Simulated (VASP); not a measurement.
# CdPbS2 (P4/mmm) in VASP: single point with PBEsol

Aim: the single point of CdPbS2 with PBEsol.

Program: VASP 6.6.1. These are calculated values, not measurements. Logs are shortened: lines on timing, memory, paths and dates and some standing lists are left out, and cuts for length are marked.

## 1. The cell of the first run

It takes space group P4/mmm (No. 123, tetragonal). The conventional cell has a = 4.227 Å, b = 4.227 Å, c = 6.161 Å, α = 90.00°, β = 90.00°, γ = 90.00°. Within 3.9 Å of Cd (site symmetry 4/mmm) lie 6 S at 2.99 to 3.08 Å. Pb (site symmetry 4/mmm) has 6 S at 2.99 to 3.08 Å within 3.9 Å. Within 3.9 Å of S (site symmetry 4/mmm) lie 4 Pb at 2.99 Å and 2 Cd at 3.08 Å. S (site symmetry 4/mmm) has 4 Cd at 2.99 Å and 2 Pb at 3.08 Å within 3.9 Å.

## 2. Single point, PBEsol (strained)

INCAR

```
SYSTEM = CdPbS2
PREC = Accurate ; ENCUT = 520
EDIFF = 1E-6 ; ISMEAR = 0
SIGMA = 0.1 ; LREAL = .FALSE.
LASPH = .TRUE. ; NELM = 80
ALGO = Normal ; ISIF = 2
LWAVE = .FALSE. ; LCHARG = .TRUE.
GGA = PS ; LELF = .TRUE.
LVHAR = .TRUE. ; NBANDS = 27
```

KPOINTS

```
regular mesh
0
G
  10 10 8
  0 0 0
```

POSCAR

```
CdPbS2
1.0
    4.2273805734      0.0000000000      0.0000000000
    0.0000000000      4.2273805734      0.0000000000
    0.0000000000      0.0000000000      6.1605768421
Cd Pb S
1 1 2
Direct
    0.0000000000      0.0000000000      0.0000000000
    0.5000000000      0.5000000000      0.5000000000
    0.0000000000      0.0000000000      0.5000000000
    0.5000000000      0.5000000000      0.0000000000
```

Potentials or basis: VASP PAW PBE potentials, release 64 (Cd, Pb_d, S).

Run with:

```console
> cat potpaw_PBE.64/Cd/POTCAR potpaw_PBE.64/Pb_d/POTCAR potpaw_PBE.64/S/POTCAR > POTCAR
> mpirun -np 1 vasp_std > vasp.out
```

OUTCAR:

```text
SYSTEM = CdPbS2
   PREC = Accurate
   ENCUT = 520
   EDIFF = 1E-6
   ISMEAR = 0
   LREAL = .FALSE.
   LASPH = .TRUE.
   NELM = 80
   ISIF = 2
   GGA = PS

 ion  position               nearest neighbor table
   1  0.000  0.000  0.000-   4 2.99   4 2.99   4 2.99   4 2.99   3 3.08   3 3.08
   2  0.500  0.500  0.500-   3 2.99   3 2.99   3 2.99   3 2.99   4 3.08   4 3.08
   3  0.000  0.000  0.500-   2 2.99   2 2.99   2 2.99   2 2.99   1 3.08   1 3.08
   4  0.500  0.500  0.000-   1 2.99   1 2.99   1 2.99   1 2.99   2 3.08   2 3.08

  LATTYP: Found a simple tetragonal cell.
 ALAT       =     4.2273805734
 C/A-ratio  =     1.4573035796

  Lattice vectors:

 A1 = (   4.2273805734,   0.0000000000,   0.0000000000)
 A2 = (   0.0000000000,   4.2273805734,   0.0000000000)
 A3 = (   0.0000000000,   0.0000000000,   6.1605768421)

Analysis of symmetry for initial positions (statically):
=====================================================================
 Subroutine PRICEL returns:
 Original cell was already a primitive cell.

 Routine SETGRP: Setting up the symmetry group for a
 simple tetragonal supercell.

 Subroutine GETGRP returns: Found 16 space group operations
 (whereof 16 operations were pure point group operations)
 out of a pool of 16 trial point group operations.

The static configuration has the point symmetry D_4h.

Analysis of symmetry for dynamics (positions and initial velocities):
=====================================================================
 Subroutine PRICEL returns:
 Original cell was already a primitive cell.

 Routine SETGRP: Setting up the symmetry group for a
 simple tetragonal supercell.

 Subroutine GETGRP returns: Found 16 space group operations
 (whereof 16 operations were pure point group operations)
 out of a pool of 16 trial point group operations.

The dynamic configuration has the point symmetry D_4h.

 Subroutine INISYM returns: Found 16 space group operations
 (whereof 16 operations are pure point group operations),
 and found     1 'primitive' translations

----------------------------------------------------------------------------------------

                                     Primitive cell

  volume of cell :     110.0941

  direct lattice vectors                    reciprocal lattice vectors
     4.227380573  0.000000000  0.000000000     0.236553105  0.000000000  0.000000000
     0.000000000  4.227380573  0.000000000     0.000000000  0.236553105  0.000000000
     0.000000000  0.000000000  6.160576842     0.000000000  0.000000000  0.162322462

  length of vectors
     4.227380573  4.227380573  6.160576842     0.236553105  0.236553105  0.162322462

  position of ions in fractional coordinates (direct lattice)
     0.000000000  0.000000000  0.000000000
     0.500000000  0.500000000  0.500000000
     0.000000000  0.000000000  0.500000000
     0.500000000  0.500000000  0.000000000

  ion indices of the primitive-cell ions
   primitive index   ion index
                 1           1
                 2           2
                 3           3
                 4           4

----------------------------------------------------------------------------------------

 KPOINTS: regular mesh

Automatic generation of k-mesh.
 Grid dimensions read from file:
 generate k-points for:   10   10    8

 Generating k-lattice:

  Cartesian coordinates                     Fractional coordinates (reciprocal lattice)
     0.023655310  0.000000000  0.000000000     0.100000000  0.000000000  0.000000000
     0.000000000  0.023655310  0.000000000     0.000000000  0.100000000  0.000000000
     0.000000000  0.000000000  0.020290308     0.000000000  0.000000000  0.125000000

  Length of vectors
     0.023655310  0.023655310  0.020290308

  Shift w.r.t. Gamma in fractional coordinates (k-lattice)
     0.000000000  0.000000000  0.000000000

 Subroutine IBZKPT returns following result:
 ===========================================

 Found    105 irreducible k-points:

 Following reciprocal coordinates:
            Coordinates               Weight
  0.000000  0.000000  0.000000      1.000000
  0.100000  0.000000  0.000000      4.000000
  0.200000  0.000000  0.000000      4.000000
  0.300000  0.000000  0.000000      4.000000
  0.400000  0.000000  0.000000      4.000000
  0.500000  0.000000  0.000000      2.000000
[... 16 lines left out ...]
  0.100000  0.000000  0.125000      8.000000
  0.200000  0.000000  0.125000      8.000000
 [... further k-points ...]
   k-points           NKPTS =    105   k-points in BZ     NKDIM =    105   number of bands    NBANDS=     27
   number of dos      NEDOS =    301   number of ions     NIONS =      4
   total plane-waves  NPLWV =  49152
   dimension x,y,z NGX =    32 NGY =   32 NGZ =   48
   dimension x,y,z NGXF=    64 NGYF=   64 NGZF=   96
   ions per type =               1   1   2
   NGX,Y,Z   is equivalent  to a cutoff of  12.58, 12.58, 12.95 a.u.
   NGXF,Y,Z  is equivalent  to a cutoff of  25.17, 25.17, 25.91 a.u.
 SYSTEM =  CdPbS2
   PREC   = accura    normal or accurate (medium, high low for compatibility)
   ISTART =      0    job   : 0-new  1-cont  2-samecut
   ICHARG =      2    charge: 1-file 2-atom 10-const
   ISPIN  =      1    spin polarized calculation?
   LNONCOLLINEAR =      F non collinear calculations
   LSORBIT =      F    spin-orbit coupling
   LASPH  =      T    aspherical Exc in radial PAW
   ENCUT  =  520.0 eV  38.22 Ry    6.18 a.u.   7.86  7.86 11.45*2*pi/ulx,y,z
   NELM   =     80;   NELMIN=  2; NELMDL= -5     # of ELM steps
   EDIFF  = 0.1E-05   stopping-criterion for ELM
   LREAL  =      F    real-space projection
   EDIFFG = 0.1E-04   stopping-criterion for IOM
   NSW    =      0    number of steps for IOM
   IBRION =     -1    ionic relax: 0-MD 1-quasi-New 2-CG
   NFREE  =      0    steps in history (QN), initial steepest desc. (CG)
   ISIF   =      2    stress and relaxation
   ISYM   =      2    0-nonsym 1-usesym 2-fastsym
   POTIM  = 0.5000    time-step for ionic-motion
   TEBEG  =    0.0;   TEEND  =   0.0 temperature during run
   PSTRESS=    0.0 pullay stress
   NELECT =      38.0000    total number of electrons
   NUPDOWN=      -1.0000    fix difference up-down
   EMIN   =  10.00;   EMAX   =-10.00  energy-range for DOS
   EFERMI =   0.00;   METHOD = LEGACY
   ISMEAR =     0;   SIGMA  =   0.10  broadening in eV -4-tet -1-fermi 0-gaus
   EFERMI_NEDOS =   21; number of points for ismear=-14 and -15
   IALGO  =     38    algorithm
   IMIX   =      4    mixing-type and parameters
     AMIX     =   0.40;   BMIX     =  1.00
     AMIX_MAG =   1.60;   BMIX_MAG =  1.00
  volume/ion in A,a.u.               =      27.52       185.74
  Fermi-wavevector in a.u.,A,eV,Ry     =   1.148369  2.170102 17.942691  1.318751
  Thomas-Fermi vector in A             =   2.285044
   LORBIT       =      0    0 simple, 1 ext, 2 COOP (PROOUT), +10 PAW based schemes
   GGA     = PS    functional components
   LHFCALC =     F    Hartree Fock is set to
   AEXX    =    0.0000 exact exchange contribution
   IVDW    =     0    specifies the selected vdW correction
   LEPSILON=     F    determine dielectric tensor
   LRPA    =     F    only Hartree local field effects (RPA)
 non-spin polarized calculation
 Gauss-broadening in eV      SIGMA  =   0.10
  energy-cutoff  :      520.00
  volume of cell :      110.09
 maximum number of plane-waves:      2994
 NGX is ok and might be reduce to    32
   NGX = 15   NGY = 15   NGZ = 23

 number of electron      38.0000012 magnetization

 Free energy of the ion-electron system (eV)
  ---------------------------------------------------
  ext. energy  EPLUGINS =         0.00000000
  ---------------------------------------------------
  free energy    TOTEN  =       -15.25397996 eV

  energy without entropy =      -15.25083893  energy(sigma->0) =      -15.25240944

 E-fermi :   2.8168     XC(G=0):  -9.4260

 val. band max:        2.8076298872   @ k =   0.5000   0.1000   0.5000
 cond. band min:       2.8191699482   @ k =   0.5000   0.0000   0.1250
 fundamental gap:      0.0115400610
 Fermi energy:         2.8167738683

 k-point     1 :       0.0000    0.0000    0.0000
  band No.  band energies     occupation
      1     -13.4899      2.00000
      2     -13.4449      2.00000
      3     -13.4158      2.00000
      4     -13.4158      2.00000
      5     -13.4067      2.00000
      6      -9.5612      2.00000
[... 19 lines left out ...]
     26      10.5181      0.00000
     27      10.5968      0.00000

 k-point     2 :       0.1000    0.0000    0.0000
  band No.  band energies     occupation
      1     -13.4865      2.00000
      2     -13.4417      2.00000
      3     -13.4171      2.00000
      4     -13.4156      2.00000
      5     -13.4093      2.00000
      6      -9.5150      2.00000
[... 19 lines left out ...]
     26      10.3753      0.00000
     27      10.6586      0.00000

 k-point     3 :       0.2000    0.0000    0.0000
  band No.  band energies     occupation
      1     -13.4786      2.00000
      2     -13.4325      2.00000
      3     -13.4206      2.00000
      4     -13.4158      2.00000
      5     -13.4153      2.00000
      6      -9.3818      2.00000
[... 19 lines left out ...]
     26      10.0226      0.00000
     27      10.1608      0.00000

 k-point     4 :       0.3000    0.0000    0.0000
  band No.  band energies     occupation
      1     -13.4704      2.00000
      2     -13.4250      2.00000
      3     -13.4240      2.00000
      4     -13.4195      2.00000
      5     -13.4148      2.00000
      6      -9.1801      2.00000
[... 19 lines left out ...]
     26       9.1936      0.00000
     27      10.8107      0.00000
[... 516 lines left out ...]
      4     -13.4158      2.00000
      5     -13.4067      2.00000
      6      -9.5311      2.00000
[... 19 lines left out ...]
     26      10.2322      0.00000
     27      10.5949      0.00000

 k-point    23 :       0.1000    0.0000    0.1250
  band No.  band energies     occupation
      1     -13.4849      2.00000
      2     -13.4417      2.00000
      3     -13.4172      2.00000
      4     -13.4157      2.00000
      5     -13.4092      2.00000
      6      -9.4854      2.00000
[... 19 lines left out ...]
     26      10.0401      0.00000
     27      10.4936      0.00000

 k-point    24 :       0.2000    0.0000    0.1250
  band No.  band energies     occupation
      1     -13.4769      2.00000
      2     -13.4324      2.00000
      3     -13.4207      2.00000
      4     -13.4159      2.00000
      5     -13.4153      2.00000
      6      -9.3540      2.00000
[... 19 lines left out ...]
     26       9.8755      0.00000
     27      10.0058      0.00000

 [... further k-points ...]
[... 5 lines left out ...]
  --------------------------------------------------------------------------------------
  -------------------------------------------------------------------------------------
  Total       -5.3835427     -5.3835427     -6.0143410      0.0000000      0.0000000     -0.0000000
  in kB      -78.3456107    -78.3456107    -87.5254914      0.0000000      0.0000000     -0.0000000
  external PRESSURE =     -81.4055709 kB  Pullay stress =       0.0000000 kB

 VOLUME and BASIS-vectors are now :
 -----------------------------------------------------------------------------
  energy-cutoff  :      520.00
  volume of cell :      110.09
      direct lattice vectors                 reciprocal lattice vectors
     4.227380573  0.000000000  0.000000000     0.236553105  0.000000000  0.000000000
     0.000000000  4.227380573  0.000000000     0.000000000  0.236553105  0.000000000
     0.000000000  0.000000000  6.160576842     0.000000000  0.000000000  0.162322462

 POSITION                                       TOTAL-FORCE (eV/Angst)
 -----------------------------------------------------------------------------------
      0.00000      0.00000      0.00000         0.000000      0.000000      0.000000
      2.11369      2.11369      3.08029         0.000000      0.000000      0.000000
      0.00000      0.00000      3.08029         0.000000      0.000000      0.000000
      2.11369      2.11369      0.00000         0.000000      0.000000      0.000000
 -----------------------------------------------------------------------------------
    total drift:                                0.000000      0.000000     -0.000000

  FREE ENERGIE OF THE ION-ELECTRON SYSTEM (eV)
  ---------------------------------------------------
  free  energy   TOTEN  =       -15.2539799590 eV

  energy  without entropy=      -15.2508389264  energy(sigma->0) =      -15.25240944
```

It took 8.5 min on 1 thread of AMD EPYC 7R43 (Zen 3), shared host; peak memory 0.4 GiB.

What came out:

```yaml
Free_energy: -15.2540 eV
Pressure: -8.1 GPa
Band_gap_on_the_k_mesh: zero (bands 19 and 20 overlap by 1.30 eV)
```

Caveat: the cell differs from its parent crystal (strained); the cell stands under tension; the PAW data sets were made with another functional, which shifts forces and pressure a little; spin-orbit coupling is left out, which moves the levels of the heavy elements.
